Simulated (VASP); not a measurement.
# VCr3 (Fm-3m) in VASP: a series of runs

The runs below take VCr3 through relaxation of cell and atoms, with BLYP+D3(BJ), PBEsol.

All numbers are computed with VASP 6.6.1; they aren't measurements. Logs are shortened: lines on timing, memory, paths and dates and some standing lists are left out, and cuts for length are marked.

### Step 1. The cell of the first run

The structure is cubic, space group Fm-3m (No. 225). Conventional cell: a = 5.725 Å, b = 5.725 Å, c = 5.725 Å, α = 90.00°, β = 90.00°, γ = 90.00°. V (site symmetry m-3m) has 14 Cr at 2.48 to 2.86 Å within 3.3 Å. Within 3.3 Å of Cr (site symmetry -43m) lie 4 V at 2.48 Å and 10 Cr at 2.48 to 2.86 Å. Within 3.3 Å of Cr (site symmetry m-3m) lie 8 Cr at 2.48 Å and 6 V at 2.86 Å.

### Step 2. Relaxation of cell and atoms, BLYP+D3(BJ), collinear spin, ferromagnetic start

Contents of INCAR:

```
AGGAC = 1.0 ; AGGAX = 1.0
ALDAC = 0.0 ; ALDAX = 1.0
ALGO = Normal ; EDIFF = 1E-7
EDIFFG = -0.01 ; ENCUT = 500
GGA = B5 ; GGA_COMPAT = False
IBRION = 2 ; ISIF = 3
ISMEAR = 1 ; ISPIN = 2
IVDW = 12 ; LASPH = True
LCHARG = False ; LMAXMIX = 4
LORBIT = 11 ; LREAL = False
LWAVE = False ; MAGMOM = 1.5 3 3 3
NELM = 200 ; NELMIN = 4
NSW = 60 ; PREC = Accurate
SIGMA = 0.15 ; VDW_A1 = 0.4298
VDW_A2 = 4.2359 ; VDW_S6 = 1.0
VDW_S8 = 2.6996
```

Contents of KPOINTS:

```
k-points
0
Gamma
  6 6 6
```

Contents of POSCAR:

```
VCr3
1.0
    0.0000000000      2.8626365000      2.8626365000
    2.8626365000      0.0000000000      2.8626365000
    2.8626365000      2.8626365000      0.0000000000
V Cr
1 3
Direct
    0.5000000000      0.5000000000      0.5000000000
    0.7500000000      0.7500000000      0.7500000000
    0.2500000000      0.2500000000      0.2500000000
    0.0000000000      0.0000000000      0.0000000000
```

Potentials or basis: VASP PAW PBE potentials, release 64 (V_sv, Cr_pv).

The run is started by

```console
$ cat potpaw_PBE.64/V_sv/POTCAR potpaw_PBE.64/Cr_pv/POTCAR > POTCAR
$ mpirun -np 1 vasp_std > vasp.out
```

OUTCAR:

```text
EDIFF = 1E-7
   EDIFFG = -0.01
   ENCUT = 500
   GGA = B5
   IBRION = 2
   ISIF = 3
   ISMEAR = 1
   ISPIN = 2
   IVDW = 12
   LASPH = True
   LORBIT = 11
   LREAL = False
   NELM = 200
   NELMIN = 4
   NSW = 60
   PREC = Accurate
 IVDW          = 12

 ion  position               nearest neighbor table
   1  0.500  0.500  0.500-   3 2.48   3 2.48   3 2.48   2 2.48   3 2.48   2 2.48   2 2.48   2 2.48
                             4 2.86   4 2.86   4 2.86   4 2.86   4 2.86   4 2.86
   2  0.750  0.750  0.750-   1 2.48   1 2.48   1 2.48   1 2.48   4 2.48   4 2.48   4 2.48   4 2.48
                             3 2.86   3 2.86   3 2.86   3 2.86   3 2.86   3 2.86
   3  0.250  0.250  0.250-   4 2.48   4 2.48   4 2.48   1 2.48   4 2.48   1 2.48   1 2.48   1 2.48
                             2 2.86   2 2.86   2 2.86   2 2.86   2 2.86   2 2.86
   4  0.000  0.000  0.000-   2 2.48   2 2.48   2 2.48   2 2.48   3 2.48   3 2.48   3 2.48   3 2.48
                             1 2.86   1 2.86   1 2.86   1 2.86   1 2.86   1 2.86

  LATTYP: Found a face centered cubic cell.
 ALAT       =     5.7252730000

  Lattice vectors:

 A1 = (   0.0000000000,   2.8626365000,   2.8626365000)
 A2 = (   2.8626365000,   0.0000000000,   2.8626365000)
 A3 = (   2.8626365000,   2.8626365000,   0.0000000000)

Analysis of symmetry for initial positions (statically):
=====================================================================
 Subroutine PRICEL returns:
 Original cell was already a primitive cell.

 Routine SETGRP: Setting up the symmetry group for a
 face centered cubic supercell.

 Subroutine GETGRP returns: Found 48 space group operations
 (whereof 48 operations were pure point group operations)
 out of a pool of 48 trial point group operations.

The static configuration has the point symmetry O_h .

Analysis of symmetry for dynamics (positions and initial velocities):
=====================================================================
 Subroutine PRICEL returns:
 Original cell was already a primitive cell.

 Routine SETGRP: Setting up the symmetry group for a
 face centered cubic supercell.

 Subroutine GETGRP returns: Found 48 space group operations
 (whereof 48 operations were pure point group operations)
 out of a pool of 48 trial point group operations.

The dynamic configuration has the point symmetry O_h .

Analysis of structural, dynamic, and magnetic symmetry:
=====================================================================
 Subroutine PRICEL returns:
 Original cell was already a primitive cell.

 Routine SETGRP: Setting up the symmetry group for a
 face centered cubic supercell.

 Subroutine GETGRP returns: Found 48 space group operations
 (whereof 48 operations were pure point group operations)
 out of a pool of 48 trial point group operations.

The overall configuration has the point symmetry O_h .

 Subroutine INISYM returns: Found 48 space group operations
 (whereof 48 operations are pure point group operations),
 and found     1 'primitive' translations

----------------------------------------------------------------------------------------

                                     Primitive cell

  volume of cell :      46.9168

  direct lattice vectors                    reciprocal lattice vectors
     0.000000000  2.862636500  2.862636500    -0.174664160  0.174664160  0.174664160
     2.862636500  0.000000000  2.862636500     0.174664160 -0.174664160  0.174664160
     2.862636500  2.862636500  0.000000000     0.174664160  0.174664160 -0.174664160

  length of vectors
     4.048379362  4.048379362  4.048379362     0.302527200  0.302527200  0.302527200

  position of ions in fractional coordinates (direct lattice)
     0.500000000  0.500000000  0.500000000
     0.750000000  0.750000000  0.750000000
     0.250000000  0.250000000  0.250000000
     0.000000000  0.000000000  0.000000000

  ion indices of the primitive-cell ions
   primitive index   ion index
                 1           1
                 2           2
                 3           3
                 4           4

----------------------------------------------------------------------------------------

 KPOINTS: k-points

Automatic generation of k-mesh.
 Grid dimensions read from file:
 generate k-points for:    6    6    6

 Generating k-lattice:

  Cartesian coordinates                     Fractional coordinates (reciprocal lattice)
    -0.029110693  0.029110693  0.029110693     0.166666667  0.000000000  0.000000000
     0.029110693 -0.029110693  0.029110693     0.000000000  0.166666667  0.000000000
     0.029110693  0.029110693 -0.029110693     0.000000000  0.000000000  0.166666667

  Length of vectors
     0.050421200  0.050421200  0.050421200

  Shift w.r.t. Gamma in fractional coordinates (k-lattice)
     0.000000000  0.000000000  0.000000000

 Subroutine IBZKPT returns following result:
 ===========================================

 Found     16 irreducible k-points:

 Following reciprocal coordinates:
            Coordinates               Weight
  0.000000  0.000000  0.000000      1.000000
  0.166667  0.000000  0.000000      8.000000
  0.333333  0.000000  0.000000      8.000000
  0.500000  0.000000  0.000000      4.000000
  0.166667  0.166667  0.000000      6.000000
  0.333333  0.166667  0.000000     24.000000
[... 8 lines left out ...]
 -0.333333  0.333333  0.166667     24.000000
 -0.333333  0.500000  0.166667     12.000000
   k-points           NKPTS =     16   k-points in BZ     NKDIM =     16   number of bands    NBANDS=     34
   number of dos      NEDOS =    301   number of ions     NIONS =      4
   total plane-waves  NPLWV =  27000
   dimension x,y,z NGX =    30 NGY =   30 NGZ =   30
   dimension x,y,z NGXF=    60 NGYF=   60 NGZF=   60
   ions per type =               1   3
   NGX,Y,Z   is equivalent  to a cutoff of  12.32, 12.32, 12.32 a.u.
   NGXF,Y,Z  is equivalent  to a cutoff of  24.64, 24.64, 24.64 a.u.
 SYSTEM =  unknown system
   PREC   = accura    normal or accurate (medium, high low for compatibility)
   ISTART =      0    job   : 0-new  1-cont  2-samecut
   ICHARG =      2    charge: 1-file 2-atom 10-const
   ISPIN  =      2    spin polarized calculation?
   LNONCOLLINEAR =      F non collinear calculations
   LSORBIT =      F    spin-orbit coupling
   LASPH  =      T    aspherical Exc in radial PAW
   ENCUT  =  500.0 eV  36.75 Ry    6.06 a.u.   7.38  7.38  7.38*2*pi/ulx,y,z
   NELM   =    200;   NELMIN=  4; NELMDL= -5     # of ELM steps
   EDIFF  = 0.1E-06   stopping-criterion for ELM
   LREAL  =      F    real-space projection
   EDIFFG = -.1E-01   stopping-criterion for IOM
   NSW    =     60    number of steps for IOM
   IBRION =      2    ionic relax: 0-MD 1-quasi-New 2-CG
   NFREE  =      1    steps in history (QN), initial steepest desc. (CG)
   ISIF   =      3    stress and relaxation
   ISYM   =      2    0-nonsym 1-usesym 2-fastsym
   POTIM  = 0.5000    time-step for ionic-motion
   TEBEG  =    0.0;   TEEND  =   0.0 temperature during run
   PSTRESS=    0.0 pullay stress
   NELECT =      49.0000    total number of electrons
   NUPDOWN=      -1.0000    fix difference up-down
   EMIN   =  10.00;   EMAX   =-10.00  energy-range for DOS
   EFERMI =   0.00;   METHOD = LEGACY
   ISMEAR =     1;   SIGMA  =   0.15  broadening in eV -4-tet -1-fermi 0-gaus
   EFERMI_NEDOS =   21; number of points for ismear=-14 and -15
   IALGO  =     38    algorithm
   IMIX   =      4    mixing-type and parameters
     AMIX     =   0.40;   BMIX     =  1.00
     AMIX_MAG =   1.60;   BMIX_MAG =  1.00
  volume/ion in A,a.u.               =      11.73        79.15
  Fermi-wavevector in a.u.,A,eV,Ry     =   1.660978  3.138794 37.536423  2.758849
  Thomas-Fermi vector in A             =   2.748121
   LORBIT       =     11    0 simple, 1 ext, 2 COOP (PROOUT), +10 PAW based schemes
   GGA     = B5    functional components
   LHFCALC =     F    Hartree Fock is set to
   AEXX    =    0.0000 exact exchange contribution
   IVDW    =    12    specifies the selected vdW correction
   LEPSILON=     F    determine dielectric tensor
   LRPA    =     F    only Hartree local field effects (RPA)
 conjugate gradient relaxation of ions
 spin polarized calculation
 Methfessel and Paxton  Order N= 1 SIGMA  =   0.15
  energy-cutoff  :      500.00
  volume of cell :       46.92
 maximum number of plane-waves:      1243
 NGX is ok and might be reduce to    30
   NGX = 15   NGY = 15   NGZ = 15

--------------------------------------- Ionic step        1  -------------------------------------------

 number of electron      49.0000000 magnetization      10.5000000

 number of electron      49.0000027 magnetization       0.0000142

 Free energy of the ion-electron system (eV)
  ---------------------------------------------------
  ext. energy  EPLUGINS =         0.00000000
  ---------------------------------------------------
  free energy    TOTEN  =       -32.96435866 eV

  energy without entropy =      -32.95683937  energy(sigma->0) =      -32.96185223

------------------------ aborting loop because EDIFF is reached ----------------------------------------

 Edisp (eV)   -5.12486

 E8    (eV) :    -3.8273

  FORCE on cell =-STRESS in cart. coord.  units (eV):
  Direction    XX          YY          ZZ          XY          YZ          ZX
  --------------------------------------------------------------------------------------
  -------------------------------------------------------------------------------------
  Total      -2.02662    -2.02662    -2.02662    -0.00000    -0.00000     0.00000
  in kB     -69.20774   -69.20774   -69.20774    -0.00000    -0.00000     0.00000
  external pressure =      -69.21 kB  Pullay stress =        0.00 kB
[... 69 lines left out ...]
--------------------------------------- Ionic step        3  -------------------------------------------

 number of electron      49.0000042 magnetization       0.0000001

 number of electron      49.0000042 magnetization      -0.0000000

 Free energy of the ion-electron system (eV)
  ---------------------------------------------------
  ext. energy  EPLUGINS =         0.00000000
  ---------------------------------------------------
  free energy    TOTEN  =       -32.84240913 eV

  energy without entropy =      -32.83481613  energy(sigma->0) =      -32.83987813

 E-fermi :  11.7089     XC(G=0): -13.1899

 val. band max:       11.7080207564   @ k =   0.3333   0.0000   0.0000
 cond. band min:      11.7140193061   @ k =   0.3333   0.3333   0.0000
 fundamental gap:      0.0059985498
 Fermi energy:        11.7089093607

 spin component 1

 k-point     1 :       0.0000    0.0000    0.0000
  band No.  band energies     occupation
      1     -51.7801      1.00000
      2     -31.1903      1.00000
      3     -31.1903      1.00000
      4     -31.1903      1.00000
      5     -30.9575      1.00000
      6     -30.9575      1.00000
[... 581 lines left out ...]
     33      14.7598      0.00000
     34      14.8798      0.00000
 Fermi energy:        11.7089093607

 spin component 2

 k-point     1 :       0.0000    0.0000    0.0000
  band No.  band energies     occupation
      1     -51.7801      1.00000
      2     -31.1903      1.00000
      3     -31.1903      1.00000
      4     -31.1903      1.00000
      5     -30.9575      1.00000
      6     -30.9575      1.00000
[... 616 lines left out ...]
  FREE ENERGIE OF THE ION-ELECTRON SYSTEM (eV)
  ---------------------------------------------------
  free  energy   TOTEN  =       -38.1176153568 eV

  energy  without entropy=      -38.1100223604  energy(sigma->0) =      -38.11508436

 reached required accuracy - stopping structural energy minimisation

 total charge

# of ion       s       p       d       tot
------------------------------------------
    1        2.369   6.276   3.246  11.891
    2        0.419   6.389   4.352  11.160
    3        0.419   6.389   4.352  11.160
    4        0.422   6.411   4.293  11.125
--------------------------------------------------
tot          3.629  25.465  16.243  45.337

 magnetization (x)

# of ion       s       p       d       tot
------------------------------------------
    1        0.000   0.000   0.000   0.000
    2       -0.000  -0.000   0.000  -0.000
    3       -0.000  -0.000   0.000  -0.000
    4        0.000  -0.000   0.000   0.000
--------------------------------------------------
tot          0.000  -0.000   0.000   0.000
```

It took 2.7 min on 1 thread of AMD EPYC 9R45 (Zen 5), shared host; peak memory 0.19 GiB.

Results:

```yaml
Free_energy: -38.1176 eV
Relaxed_volume: 11.41 Å³/atom
Relaxed_cell: a = 4.011 Å, b = 4.011 Å, c = 4.011 Å, α = 60.00°, β = 60.00°, γ = 60.00°
Space_group_after_relaxing_to_0.1_Å: Fm-3m (No. 225)
Energy_gained_by_relaxing: 7.1 meV/atom
Ionic_steps: 3
Pressure_after_relaxing: -0.1 GPa
Net_moment: 0.00 μB per cell
Valence_electrons_inside_the_program's_atomic_spheres: V 11.89; Cr 11.16, 11.12 (each value once)
Dispersion_energy_per_atom: -1.319 eV
```

The path:
| step | energy change (eV) | largest force (eV/Å) | pressure (GPa) | volume (Å³) |
| --- | --- | --- | --- | --- |
| 1 | 0.0000 | 0.0000 | -6.92 | 46.92 |
| 2 | 0.0542 | 0.0000 | 13.32 | 43.56 |
| 3 | -0.0284 | 0.0000 | -0.12 | 45.64 |

Final structure:
```yaml
crystal:
  lattice:
    - [0.00000, 2.83652, 2.83652]
    - [2.83652, 0.00000, 2.83652]
    - [2.83652, 2.83652, 0.00000]
  atoms:
    - { symbol: V, position: [0.50000, 0.50000, 0.50000] }
    - { symbol: Cr, position: [0.75000, 0.75000, 0.75000] }
    - { symbol: Cr, position: [0.25000, 0.25000, 0.25000] }
    - { symbol: Cr, position: [0.00000, 0.00000, 0.00000] }
```

Levels at points of the mesh, in eV from the Fermi level:
Spin up:
```tsv
k point	band 23	band 24	band 25	band 26	band 27	band 28
(0.00, 0.00, 0.00)	-0.52	-0.52	-0.52	1.51	1.51	1.91
(0.50, 0.00, 0.00)	-1.61	-1.61	-1.59	1.43	1.43	1.81
(0.50, 0.50, 0.00)	-0.11	0.13	0.13	0.96	1.16	1.68
```
Spin down:
```csv
k point,band 22,band 23,band 24,band 25,band 26,band 27,band 28,band 29
"(0.00, 0.00, 0.00)",-1.94,-0.52,-0.52,-0.52,1.51,1.51,1.91,1.91
"(0.50, 0.00, 0.00)",-1.82,-1.61,-1.61,-1.59,1.43,1.43,1.81,1.81
"(0.50, 0.50, 0.00)",-0.11,-0.11,0.13,0.13,0.96,1.16,1.68,1.80
```

Caveat: the PAW data sets were made with another functional, which shifts forces and pressure a little.

### Step 3. Relaxation of cell and atoms, PBEsol, collinear spin, ferromagnetic start

Contents of INCAR:

```
SYSTEM = VCr3
  ALGO = Normal
  EDIFF = 1E-7
  EDIFFG = -0.01
  ENCUT = 500
  GGA = PS
  GGA_COMPAT = .FALSE.
  IBRION = 2
  ISIF = 3
  ISMEAR = 1
  ISPIN = 2
  LASPH = .TRUE.
  LCHARG = .FALSE.
  LMAXMIX = 4
  LORBIT = 11
  LREAL = .FALSE.
  LWAVE = .FALSE.
  MAGMOM = 1.5 3 3 3
  NELM = 200
  NELMIN = 4
  NSW = 60
  PREC = Accurate
  SIGMA = 0.15
```

Contents of KPOINTS:

```
k-points
0
G
  6 6 6
  0 0 0
```

POSCAR is that of step 2.

Potentials or basis: VASP PAW PBE potentials, release 64 (V_sv, Cr_pv).

The run is started by

```console
$ cat potpaw_PBE.64/V_sv/POTCAR potpaw_PBE.64/Cr_pv/POTCAR > POTCAR
$ mpirun -np 1 vasp_std > vasp.out
```

It took 1.7 min on 1 thread of AMD EPYC 9R45 (Zen 5), shared host; peak memory 0.18 GiB.

Results (log left out):

```yaml
Free_energy: -40.6195 eV
Relaxed_volume: 11.48 Å³/atom
Relaxed_cell: a = 4.020 Å, b = 4.020 Å, c = 4.020 Å, α = 60.00°, β = 60.00°, γ = 60.00°
Space_group_after_relaxing_to_0.1_Å: Fm-3m (No. 225)
Energy_gained_by_relaxing: 4.3 meV/atom
Ionic_steps: 3
Pressure_after_relaxing: 0.0 GPa
Net_moment: 0.00 μB per cell
Valence_electrons_inside_the_program's_atomic_spheres: V 11.84; Cr 11.12, 11.10 (each value once)
```

Step by step:
| step | energy change (eV) | largest force (eV/Å) | pressure (GPa) | volume (Å³) |
| --- | --- | --- | --- | --- |
| 1 | 0.0000 | 0.0000 | -5.43 | 46.92 |
| 2 | 0.0354 | 0.0000 | 10.49 | 44.27 |
| 3 | -0.0171 | 0.0000 | -0.04 | 45.94 |

Final structure:
```xyz
4
Lattice="0.0000 2.8425 2.8425 2.8425 0.0000 2.8425 2.8425 2.8425 0.0000" Properties=species:S:1:pos:R:3 pbc="T T T"
V     2.8425    2.8425    2.8425
Cr    4.2638    4.2638    4.2638
Cr    1.4213    1.4213    1.4213
Cr    0.0000    0.0000    0.0000
```

Levels at points of the mesh, in eV from the Fermi level:
Spin up:
| k point | band 23 | band 24 | band 25 | band 26 | band 27 | band 28 |
| --- | --- | --- | --- | --- | --- | --- |
| (0.00, 0.00, 0.00) | -0.43 | -0.43 | -0.43 | 1.51 | 1.51 | 1.90 |
| (0.50, 0.00, 0.00) | -1.56 | -1.56 | -1.55 | 1.44 | 1.44 | 1.86 |
| (0.50, 0.50, 0.00) | -0.06 | 0.20 | 0.20 | 1.03 | 1.23 | 1.56 |
Spin down:
| k point | band 23 | band 24 | band 25 | band 26 | band 27 | band 28 |
| --- | --- | --- | --- | --- | --- | --- |
| (0.00, 0.00, 0.00) | -0.43 | -0.43 | -0.43 | 1.51 | 1.51 | 1.90 |
| (0.50, 0.00, 0.00) | -1.56 | -1.56 | -1.55 | 1.44 | 1.44 | 1.86 |
| (0.50, 0.50, 0.00) | -0.06 | 0.20 | 0.20 | 1.03 | 1.23 | 1.56 |

Caveat: the PAW data sets were made with another functional, which shifts forces and pressure a little.
